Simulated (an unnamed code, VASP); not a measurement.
# Cu32H (interstitial H in fcc Cu, hop from an octahedral to the next tetrahedral site): VASP beside the unnamed code, part 2 of 2

Aim: how closely do two programs agree when they are given the same cell, functional and k mesh? Of the first pair: The structure shown is the start of the unnamed-code relaxation below; VASP solves that cell, so the two are compared at the walk's first step.

VASP 6.6.1 and the unnamed code.

So far. Step 4 (Side by side): The forces differ by 2.6 meV/Å r.m.s., which is 1.8 % of the r.m.s. force of 0.145 eV/Å (both taken over all components). Step 5 (unnamed code: relaxation, PBEsol): This is the run of step 2 again, met here at its other cell.

### Step 6. VASP: single point, PBEsol, relaxed atoms in a fixed cell, pair 2

Level of this step: PBEsol; plane waves and PAW (Cu, H) (VASP).

The same cell, functional, mesh and smearing now go to VASP, with its own data sets.

File INCAR:

```
SYSTEM = Cu32H
PREC = Accurate
ENCUT = 520
EDIFF = 1E-06
NELM = 120
ISMEAR = 1
SIGMA = 0.1
LREAL = Auto
ALGO = Normal
GGA = PS
NBANDS = 204
LASPH = .TRUE.
LORBIT = 11
LWAVE = .FALSE.
LCHARG = .FALSE.
ISIF = 2
GGA_COMPAT = .FALSE.
KPAR = 4
```

File POSCAR:

```
Cu32H
1.0
    7.1280578800      0.0000000000      0.0000000000
    0.0000000000      7.1280578800      0.0000000000
    0.0000000000      0.0000000000      7.1280578800
Cu H
32 1
Direct
    0.0003361057      0.0000000000      0.0000000000
    0.0010245049      0.2489754951      0.2489754951
    0.2500000000      0.0000000000      0.2496638943
    0.2500000000      0.2496638943      0.0000000000
    0.0010870185      0.0000000000      0.5000000000
    0.0010245049      0.2489754951      0.7510245049
    0.2500000000      0.0000000000      0.7503361057
    0.2500000000      0.2489129815      0.5000000000
    0.0010870185      0.5000000000      0.0000000000
    0.0010245049      0.7510245049      0.2489754951
    0.2500000000      0.5000000000      0.2489129815
    0.2500000000      0.7503361057      0.0000000000
    0.0056529765      0.5000000000      0.5000000000
    0.0010245049      0.7510245049      0.7510245049
    0.2500000000      0.5000000000      0.7510870185
    0.2500000000      0.7510870185      0.5000000000
    0.4996638943      0.0000000000      0.0000000000
    0.4989754951      0.2489754951      0.2489754951
    0.7500000000      0.0000000000      0.2489129815
    0.7500000000      0.2489129815      0.0000000000
    0.4989129815      0.0000000000      0.5000000000
    0.4989754951      0.2489754951      0.7510245049
    0.7500000000      0.0000000000      0.7510870185
    0.7500000000      0.2443470235      0.5000000000
    0.4989129815      0.5000000000      0.0000000000
    0.4989754951      0.7510245049      0.2489754951
    0.7500000000      0.5000000000      0.2443470235
    0.7500000000      0.7510870185      0.0000000000
    0.4943470235      0.5000000000      0.5000000000
    0.4989754951      0.7510245049      0.7510245049
    0.7500000000      0.5000000000      0.7556529765
    0.7500000000      0.7556529765      0.5000000000
    0.7500000000      0.5000000000      0.5000000000
```

File KPOINTS:

```
Automatic mesh
0
Gamma
4 4 4
0 0 0
```

The projector-augmented-wave data sets are Cu and H (PBE family, release 64).

On the command line:

```console
> mpirun -np 4 vasp_std
```

Numbers of over 12 decimals in the logs are rounded to 6 here.

What it wrote:

```text
[banner, memory and clock lines left out]
running    4 mpi-ranks, on    1 nodes
[...]
[... a notice as in an earlier step ...]

 LDA part: xc-table for (Slater+PW92), standard interpolation
 POSCAR, INCAR and KPOINTS ok, starting setup
[...]
entering main loop
       N       E                     dE             d eps       ncg     rms          rms(c)
DAV:   1     0.411607382939E+04    0.41161E+04   -0.13831E+05  4080   0.313E+03
DAV:   2     0.679056936816E+03   -0.34370E+04   -0.33383E+04  4080   0.708E+02
DAV:   3    -0.102308826174E+03   -0.78137E+03   -0.74007E+03  4080   0.327E+02
DAV:   4    -0.174303879426E+03   -0.71995E+02   -0.67006E+02  4424   0.129E+02
[...]
DAV:  18    -0.140831251078E+03    0.18460E-05   -0.89285E-06  4352   0.246E-02    0.652E-03
DAV:  19    -0.140831249620E+03    0.14584E-05   -0.16272E-06  2528   0.164E-02    0.392E-03
DAV:  20    -0.140831249562E+03    0.57124E-07   -0.96241E-07  2320   0.903E-03
   1 F= -.14083125E+03 E0= -.14083077E+03  d E =-.144524E-02
```

OUTCAR, selected parts (step 6):

```text
  Total        4.6860650      4.6860650      4.6860650      0.0000000     -0.0000000      0.0000000
  in kB       20.7302836     20.7302836     20.7302836      0.0000000     -0.0000000      0.0000000
  external PRESSURE =      20.7302836 kB  Pullay stress =       0.0000000 kB

 POSITION                                       TOTAL-FORCE (eV/Angst)
 -----------------------------------------------------------------------------------
      0.00240      0.00000      0.00000         0.000042      0.000000     -0.000000
      0.00730      1.77471      1.77471        -0.001285      0.001285      0.001285
      1.78201      0.00000      1.77962        -0.000000      0.000000     -0.000042
      1.78201      1.77962      0.00000        -0.000000     -0.000042     -0.000000
      0.00775      0.00000      3.56403        -0.002691      0.000000     -0.000000
      0.00730      1.77471      5.35335        -0.001285      0.001285     -0.001285
      1.78201      0.00000      5.34844        -0.000000      0.000000      0.000042
      1.78201      1.77427      3.56403        -0.000000      0.002691     -0.000000
      0.00775      3.56403      0.00000        -0.002691      0.000000     -0.000000
      0.00730      5.35335      1.77471        -0.001285     -0.001285      0.001285
      1.78201      3.56403      1.77427        -0.000000      0.000000      0.002691
      1.78201      5.34844      0.00000        -0.000000      0.000042     -0.000000
      0.04029      3.56403      3.56403         0.006742      0.000000     -0.000000
      0.00730      5.35335      5.35335        -0.001285     -0.001285     -0.001285
[...]
-----------------------------------------------------------------------------------
    total drift:                                0.000000     -0.000000      0.000000

  FREE ENERGIE OF THE ION-ELECTRON SYSTEM (eV)
  ---------------------------------------------------
  free  energy   TOTEN  =      -140.8312495625 eV

  energy  without entropy=     -140.8298043239  energy(sigma->0) =     -140.83076782

[... 1 part as in an earlier step ...]

[... 2 further parts left out ...]
[key lines of the parts left out:]
E-fermi :   7.9916
```

The run ends at a pressure of 2.07 GPa, with forces up to 0.0067 eV/Å.

### Step 7. Differences

What differs besides the data sets and the points named for the pairs above, as far as they apply: the data sets hold 609 valence electrons in the unnamed code (on its default PAW (the set named soft_2) files) and 353 in VASP. Total energies have different zeros and are not compared.

The largest component of a force difference here is 7 meV/Å.

### Step 8. The unnamed code: relaxation, PBEsol

The two programs are compared at the cell with which this relaxation starts, whose forces are those of its first step.

The structure compared here is the start of the unnamed-code relaxation; VASP solves that cell, so the two are compared at the walk's first step.

File input.yaml:

```yaml
relax:
  f_tol: 0.02
  max_steps: 80
  escape_saddle: false
crystal:
  lattice:
    - [7.12805788, 0.0, 0.0]
    - [0.0, 7.12805788, 0.0]
    - [0.0, 0.0, 7.12805788]
  atoms:
    - { symbol: Cu, position: [0.0, 0.0, 0.0] }
    - { symbol: Cu, position: [0.0, 0.25, 0.25] }
    - { symbol: Cu, position: [0.25, 0.0, 0.25] }
    - { symbol: Cu, position: [0.25, 0.25, 0.0] }
    - { symbol: Cu, position: [0.0, 0.0, 0.5] }
    - { symbol: Cu, position: [0.0, 0.25, 0.75] }
    - { symbol: Cu, position: [0.25, 0.0, 0.75] }
    - { symbol: Cu, position: [0.25, 0.25, 0.5] }
    - { symbol: Cu, position: [0.0, 0.5, 0.0] }
    - { symbol: Cu, position: [0.0, 0.75, 0.25] }
    - { symbol: Cu, position: [0.25, 0.5, 0.25] }
    - { symbol: Cu, position: [0.25, 0.75, 0.0] }
    - { symbol: Cu, position: [0.0, 0.5, 0.5] }
    - { symbol: Cu, position: [0.0, 0.75, 0.75] }
    - { symbol: Cu, position: [0.25, 0.5, 0.75] }
    - { symbol: Cu, position: [0.25, 0.75, 0.5] }
    - { symbol: Cu, position: [0.5, 0.0, 0.0] }
    - { symbol: Cu, position: [0.5, 0.25, 0.25] }
    - { symbol: Cu, position: [0.75, 0.0, 0.25] }
    - { symbol: Cu, position: [0.75, 0.25, 0.0] }
    - { symbol: Cu, position: [0.5, 0.0, 0.5] }
    - { symbol: Cu, position: [0.5, 0.25, 0.75] }
    - { symbol: Cu, position: [0.75, 0.0, 0.75] }
    - { symbol: Cu, position: [0.75, 0.25, 0.5] }
    - { symbol: Cu, position: [0.5, 0.5, 0.0] }
    - { symbol: Cu, position: [0.5, 0.75, 0.25] }
    - { symbol: Cu, position: [0.75, 0.5, 0.25] }
    - { symbol: Cu, position: [0.75, 0.75, 0.0] }
    - { symbol: Cu, position: [0.5, 0.5, 0.5] }
    - { symbol: Cu, position: [0.5, 0.75, 0.75] }
    - { symbol: Cu, position: [0.75, 0.5, 0.75] }
    - { symbol: Cu, position: [0.75, 0.75, 0.5] }
    - { symbol: H, position: [0.875, 0.375, 0.375] }
basis:
  ecutwfc: 420
  xc_grid: 2
hamiltonian:
  xc: pbesol
kpoints:
  mp_grid: { grid: [4, 4, 4] }
scf:
  occupations: { method: methfessel_paxton, width: 0.1 }
  max_iter: 120
output:
  forces: true
checkpoint:
  write: "../end.run"
  compress: false
  write_wavefunctions: true
  write_every: 100000
```

On the command line:

```console
> dft run input.yaml --threads 8 --pin off --max-ram 14131MiB --backend cpu --events-out ev --progress --plain --runs-dir out
```

What it wrote:

```text
[...]
Crystal: 33 atoms, lattice volume = 362.171 Å³
Basis set: ecut = 420 eV, 7075 PW (Γ), exchange–correlation on 96×96×96 points (8 copies of the dense FFT grid, shifted against one another)
Bands: 366, of which v1, the nominal top of the filled ones, is band 305 counted from 1 (304 counted from 0)
Symmetry: 24 space group operations
[...]
k-points: 10 of 64 (time reversal used)
[...]
- { symbol: Cu, position: [0.251287, 0.249707, -0.00128668] }
    - { symbol: Cu, position: [0.000647912, -0.00151603, 0.500648] }
    - { symbol: Cu, position: [0.000647912, 0.249352, 0.751516] }
    - { symbol: Cu, position: [0.250067, -6.707088002689473e-5, 0.750067] }
    - { symbol: Cu, position: [0.251516, 0.249352, 0.500648] }
[...]
- { symbol: Cu, position: [0.498484, 0.500648, 0.500648] }
    - { symbol: Cu, position: [0.499933, 0.750067, 0.750067] }
    - { symbol: Cu, position: [0.749352, 0.500648, 0.751516] }
    - { symbol: Cu, position: [0.749352, 0.751516, 0.500648] }
    - { symbol: H, position: [0.875, 0.375, 0.375] }
```

The job ended after 92 s (8 threads of Arm Neoverse V2, shared host; peak memory 6.9 GiB).

### Step 9. VASP: single point, PBEsol, start cell, pair 3

The same cell, functional, mesh and smearing now go to VASP, with its own data sets.

INCAR is that of step 6.

File POSCAR:

```
Cu32H
1.0
    7.1280578828      0.0000000000      0.0000000000
    0.0000000000      7.1280578828      0.0000000000
    0.0000000000      0.0000000000      7.1280578828
Cu H
32 1
Direct
    0.0000000839      0.0000000728      0.0000000728
    0.0000000839      0.2500000068      0.2500000068
    0.2500000179      0.0000000728      0.2500000068
    0.2500000179      0.2500000068      0.0000000728
    0.0000000839      0.0000000728      0.5000000756
    0.0000000839      0.2500000068      0.7500000096
    0.2500000179      0.0000000728      0.7500000096
    0.2500000179      0.2500000068      0.5000000756
    0.0000000839      0.5000000756      0.0000000728
    0.0000000839      0.7500000096      0.2500000068
    0.2500000179      0.5000000756      0.2500000068
    0.2500000179      0.7500000096      0.0000000728
    0.0000000839      0.5000000756      0.5000000756
    0.0000000839      0.7500000096      0.7500000096
    0.2500000179      0.5000000756      0.7500000096
    0.2500000179      0.7500000096      0.5000000756
    0.5000000811      0.0000000728      0.0000000728
    0.5000000811      0.2500000068      0.2500000068
    0.7500000151      0.0000000728      0.2500000068
    0.7500000151      0.2500000068      0.0000000728
    0.5000000811      0.0000000728      0.5000000756
    0.5000000811      0.2500000068      0.7500000096
    0.7500000151      0.0000000728      0.7500000096
    0.7500000151      0.2500000068      0.5000000756
    0.5000000811      0.5000000756      0.0000000728
    0.5000000811      0.7500000096      0.2500000068
    0.7500000151      0.5000000756      0.2500000068
    0.7500000151      0.7500000096      0.0000000728
    0.5000000811      0.5000000756      0.5000000756
    0.5000000811      0.7500000096      0.7500000096
    0.7500000151      0.5000000756      0.7500000096
    0.7500000151      0.7500000096      0.5000000756
    0.8750000495      0.3750000412      0.3750000412
```

KPOINTS is that of step 6.

On the command line:

```console
> mpirun -np 4 vasp_std
```

What it wrote:

```text
[... set-up lines as in an earlier step ...]
 entering main loop
       N       E                     dE             d eps       ncg     rms          rms(c)
DAV:   1     0.411845624431E+04    0.41185E+04   -0.13835E+05  4080   0.313E+03
DAV:   2     0.681672506707E+03   -0.34368E+04   -0.33387E+04  4080   0.708E+02
DAV:   3    -0.101447586148E+03   -0.78312E+03   -0.74176E+03  4088   0.328E+02
DAV:   4    -0.174047433323E+03   -0.72600E+02   -0.67577E+02  4432   0.130E+02
[...]
DAV:  18    -0.140293165594E+03    0.16967E-04   -0.46570E-05  4584   0.872E-02    0.152E-02
DAV:  19    -0.140293161364E+03    0.42307E-05   -0.28882E-05  4620   0.388E-02    0.177E-03
DAV:  20    -0.140293161488E+03   -0.12387E-06   -0.31706E-06  3020   0.148E-02
   1 F= -.14029316E+03 E0= -.14029360E+03  d E =0.130978E-02
```

Hardware: 4 MPI ranks of Intel Xeon 6975P-C (Granite Rapids), shared host.

From OUTCAR (step 9):

```text
  Total        7.2322292      7.2322292      7.2322292      0.0000000      0.0000000      0.0000000
  in kB       31.9940418     31.9940418     31.9940418      0.0000000      0.0000000      0.0000000
  external PRESSURE =      31.9940418 kB  Pullay stress =       0.0000000 kB

 POSITION                                       TOTAL-FORCE (eV/Angst)
 -----------------------------------------------------------------------------------
      0.00000      0.00000      0.00000        -0.001154      0.012855      0.012855
      0.00000      1.78201      1.78201         0.926093     -0.926093     -0.926093
      1.78201      0.00000      1.78201        -0.012855      0.012855      0.001154
      1.78201      1.78201      0.00000        -0.012855      0.001154      0.012855
      0.00000      0.00000      3.56403         0.044319     -0.140137      0.044319
      0.00000      1.78201      5.34604         0.044319     -0.044319      0.140137
      1.78201      0.00000      5.34604        -0.011366      0.011366     -0.011366
      1.78201      1.78201      3.56403         0.140137     -0.044319      0.044319
      0.00000      3.56403      0.00000         0.044319      0.044319     -0.140137
      0.00000      5.34604      1.78201         0.044319      0.140137     -0.044319
      1.78201      3.56403      1.78201         0.140137      0.044319     -0.044319
      1.78201      5.34604      0.00000        -0.011366     -0.011366      0.011366
      0.00000      3.56403      3.56403         0.926093      0.926093      0.926093
      0.00000      5.34604      5.34604        -0.001154     -0.012855     -0.012855
[...]
-----------------------------------------------------------------------------------
    total drift:                                0.000000      0.000000      0.000000

  FREE ENERGIE OF THE ION-ELECTRON SYSTEM (eV)
  ---------------------------------------------------
  free  energy   TOTEN  =      -140.2931614876 eV

  energy  without entropy=     -140.2944712632  energy(sigma->0) =     -140.29359808

[... 2 parts as in an earlier step ...]

[... 1 further part left out ...]
[key lines of the parts left out:]
E-fermi :   7.9798
```

The run ends at a pressure of 3.20 GPa, with forces up to 1.6 eV/Å.

### Step 10. Comparison

What differs besides the data sets and the points named for the pairs above, as far as they apply: the data sets hold 609 valence electrons in the unnamed code (on its default PAW (the set named soft_2) files) and 353 in VASP. Total energies have different zeros and are not compared.

Forces on 7 of the 33 atoms, those with the largest forces and the largest differences (eV/Å; atoms numbered as in POSCAR):

```csv
atom,"unnamed code x, y, z","VASP x, y, z"
Cu2,"0.911, -0.911, -0.911","0.926, -0.926, -0.926"
Cu6,"0.045, -0.045, 0.139","0.044, -0.044, 0.140"
Cu10,"0.045, 0.139, -0.045","0.044, 0.140, -0.044"
Cu11,"0.139, 0.045, -0.045","0.140, 0.044, -0.044"
Cu13,"0.911, 0.911, 0.911","0.926, 0.926, 0.926"
Cu24,"-0.911, -0.911, 0.911","-0.926, -0.926, 0.926"
Cu27,"-0.911, 0.911, -0.911","-0.926, 0.926, -0.926"
```

The forces differ by 5.3 meV/Å r.m.s., which is 1.6 % of the r.m.s. force of 0.327 eV/Å (both taken over all components).

### Step 11. Outcome

```yaml
r_m_s_force_difference_single_point_pbesol_start_cell_pair_1: 2.6 meV/Å
r_m_s_force_difference_single_point_pbesol_relaxed_atoms_in_a_fixed_cell_pair_2: 2.0 meV/Å
r_m_s_force_difference_single_point_pbesol_start_cell_pair_3: 1.6 % of the r.m.s. force
```

In words: The r.m.s. force difference is 1.6 % of the r.m.s. force (single point, PBEsol, start cell, pair 3), within the 3 % picked in this series as the mark of a large difference. The data sets hold unlike numbers of valence electrons (609 in the unnamed code and 353 in VASP), so part of the differences may come from the potentials. 1 further pair of this series is not shown here. How closely two codes agree says nothing of how well the functional describes the real material.

[Lines on the potential files, build, host, timing and source positions are cut from VASP's logs without a mark.]

[Logs are printed without paths, hosts, clocks, repeated set-up lines and the standing remarks that a program may print on its own settings, such as how far it seeks lower states.]

[Hosts, paths, dates, database ids (printed as entryN), source tags and the programs' standing remarks are cut or masked in the printed files.]

[VASP runs that did not converge can be left out without a line of their own.]
